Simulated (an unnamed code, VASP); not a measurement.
## TiAgSe2: VASP beside the unnamed code

INCAR

```
SYSTEM = TiAgSe2
ALGO     = Normal         ! electronic algorithm
EDIFF    = 1E-7           ! SCF threshold, eV
ENCUT    = 520            ! plane-wave cutoff, eV
GGA      = CA             ! functional
ISIF     = 2              ! what is computed and relaxed
ISMEAR   = 1              ! smearing method
LASPH    = .True.         ! aspherical terms in the spheres
LCHARG   = .True.         ! write CHGCAR
LELF     = .True.         ! ELF
LREAL    = .False.        ! projectors in reciprocal space
LVHAR    = .True.       
LWAVE    = .False.        ! write WAVECAR
NBANDS   = 26             ! bands
NELM     = 100            ! most SCF steps
PREC     = Accurate       ! precision mode
SIGMA    = 0.1            ! smearing width, eV
```

The input KPOINTS:

```
k-points
0
Gamma
  7 7 7
  0 0 0
```

File POSCAR:

```
TiAgSe2
1.0
    1.8458510000      1.0657020000      7.3747890000
   -1.8458510000      1.0657020000      7.3747890000
    0.0000000000     -2.1314050000      7.3747890000
Ti Ag Se
1 1 2
Direct
    0.0003620000      0.0003620000      0.0003620000
    0.1511160000      0.1511160000      0.1511160000
    0.2663950000      0.2663950000      0.2663950000
    0.7368270000      0.7368270000      0.7368270000
```

Input for the unnamed code:

```yaml
crystal:
  lattice:
    - [1.845851, 1.065702, 7.374789]
    - [-1.845851, 1.065702, 7.374789]
    - [0.0, -2.131405, 7.374789]
  atoms:
    - { symbol: Ti, position: [0.000362, 0.000362, 0.000362] }
    - { symbol: Ag, position: [0.151116, 0.151116, 0.151116] }
    - { symbol: Se, position: [0.266395, 0.266395, 0.266395] }
    - { symbol: Se, position: [0.736827, 0.736827, 0.736827] }
kpoints:
  mp_grid:
    grid: [7, 7, 7]
hamiltonian:
  xc: lda
scf:
  occupations:
    method: cold
    width: 0.1
basis:
  ecutwfc: "18 Ha"
output:
  forces: true
  stress: true
  eigenvalues: true
```

The cell comes from a database or a generator and needn't be the stable form of this composition.

Alike in both runs: task single point; functional LDA; k mesh 7 × 7 × 7; no spin polarisation.

|  | VASP | unnamed code |
| --- | --- | --- |
| version | VASP 6.6.1 | unnamed code |
| potentials or method | VASP PAW LDA potentials, release 64 (Ti_sv, Ag, Se) | plane waves, PAW |
| plane-wave cutoff (eV) | 520 | 490 |
| occupations | methfessel-paxton of order 1, width 0.1 eV | cold, width 0.1 eV |
| valence electrons in the cell | 35 | 63 |

```tsv
	VASP	unnamed code	unnamed code less VASP
gap on the k mesh at the Fermi level (eV)	none	none	-
pressure (GPa)	-7.3	-7.5	-0.17
largest component of the traceless stress (GPa)	0.50	0.62	+0.126
rms of the force components (eV/Å)	0.051	0.052	+0.0008
```

Atom by atom the forces differ by 0.008 eV/Å (rms over components). A gap of «none» marks a metal or a gap that the smearing closes. The two sets of potentials don't hold the same shells in valence.
